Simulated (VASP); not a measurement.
Runs of VASP 6.6.1 on CaC2. The structure is tetragonal, space group I4/mmm (No. 139). The conventional cell has a = 3.869 Å, b = 3.869 Å, c = 6.404 Å, α = 90.00°, β = 90.00°, γ = 90.00°. Around Ca (site symmetry 4/mmm) lie 10 C at 2.58 to 2.81 Å. C (site symmetry 4mm) has 1 C at 1.25 Å as nearest neighbours. The cell comes from a database or a generator and needn't be the stable form of this composition.

```csv
level,potentials or basis,gap on the mesh (eV)
PBEsol,"VASP PAW PBE potentials, release 64 (Ca_sv, C)",(a)
LDA,"VASP PAW LDA potentials, release 64 (Ca_sv, C)",1.17
TB-mBJ,"VASP PAW PBE potentials, release 64 (Ca_sv, C)",2.75
r2SCAN,"VASP PAW PBE potentials, release 64 (Ca_sv, C)",1.67
```

Alike in all rows: task band structure; no spin polarisation; cell as given; k mesh 10 × 10 × 10; cutoff (eV) 520; smearing gaussian 0.02 eV.

Question: Fill in the values left out.

Answer: (a) 1.21.


Timing: 4 timed runs behind this (inputs of 3 atoms) took 46 s to 3 min of wall time each, on one MPI rank of Intel Xeon 6975P-C (Granite Rapids). Of these: LDA band structure, 46 s; r2SCAN band structure, 3 min. Each time covers all that its run computed. The hosts were shared with other jobs.
